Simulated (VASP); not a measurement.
## FeB4: energy above the fitted minimum against volume, fitted and tested on a withheld row

System: FeB4, 2 Fe and 8 B in the cell, space group Pnnm. From the study “A VASP study of FeB4 (r2SCAN): structure first, properties next”.

Method: Birch-Murnaghan fit, r2SCAN; plane waves and PAW (VASP 6.6.1). Only the typed magnetic starts were tried, so the magnetic ground state may differ and with it the other results. No search among competing phases was made, and a listed structure need not be the one stable at ambient conditions. All values are for a static lattice at zero temperature.

Computed values, one withheld:

```tsv
volume (Å³/atom)	energy above the fitted minimum (eV/atom)
6.6893	?
6.8316	0.01184
6.974	0.00296
7.1163	0.00000
7.2586	0.00241
7.4009	0.00969
7.5432	0.02133
```

What energy above the fitted minimum should the row at volume = 6.6893 Å³/atom hold? Fit a suitable law to the other rows.

**Law.** Energy against volume follows the Birch–Murnaghan form, which is a polynomial in the Eulerian strain: third order, a cubic in t = (V/7.1163)^(−2/3) − 1. In symbols, E = c0 + c1 t + c2 t² + c3 t³, with energy above the fitted minimum in eV/atom.

**Fit.** Least squares on 6 rows gives c0 = 3.8311e-6, c1 = 0.0133759, c2 = 15.0576 and c3 = 0.225575.

```tsv
volume (Å³/atom)	t	computed	fit	computed − fit
6.8316	0.027593	0.01184	0.011842	-0.000002
6.974	0.013557	0.00296	0.002953	0.000007
7.1163	0	0.00000	0.000004	-0.000004
7.2586	-0.013113	0.00241	0.002417	-0.000007
7.4009	-0.025804	0.00969	0.009681	0.000009
7.5432	-0.038094	0.02133	0.021333	-0.000003
```

The slope vanishes at t = -4.44e-4, so the minimum lies at V = 7.1163 × (1 + t)^(−3/2) = 7.121 Å³/atom. There B = V d²E/dV² = (4/9)(1 + t)² (d²E/dt²) / V = 301 GPa.

**Prediction.** At volume = 6.6893 Å³/atom, t = 0.042115, so the law predicts 0.027291 eV/atom. The computed value is 0.02727 eV/atom, 0.000021 below the prediction. The row lies beyond the fitted rows, so this is an extrapolation. The miss is 3.6 times the rms residual of the fit, 0.000006.

Wall times in the study that this comes from, which may hold more runs than are used here (VASP, r2SCAN, spin-polarised, FeB4, 10 atoms, cutoff 420 eV), all on 8 MPI ranks of Intel Xeon 6975P-C (Granite Rapids), shared host:

| run | k-mesh | runs | wall time |
| --- | --- | --- | --- |
| cell relaxation | 6×5×9 | 2 | 98 s to 6.9 min each |
| SCF | 6×5×9 | 8 | 47 s to 1.8 min each |
| SCF and bands | 6×5×9 | 1 | 3.7 min |
| SCF and DOS | 9×8×13 | 1 | 6.9 min |

[Lines on the potential files, build, host, timing and source positions are cut from VASP's logs without a mark.]

[Logs are printed without paths, hosts, clocks, repeated set-up lines and the standing remarks that a program may print on its own settings, such as how far it seeks lower states.]

[Hosts, paths, dates, database ids (printed as entryN), source tags and the programs' standing remarks are cut or masked in the printed files.]

[A measured line is paired with the nearest computed mode of its activity, which favours agreement.]

[In band tables of VASP the shares of atoms and orbitals are scaled to a sum of 1 inside the atoms' spheres.]
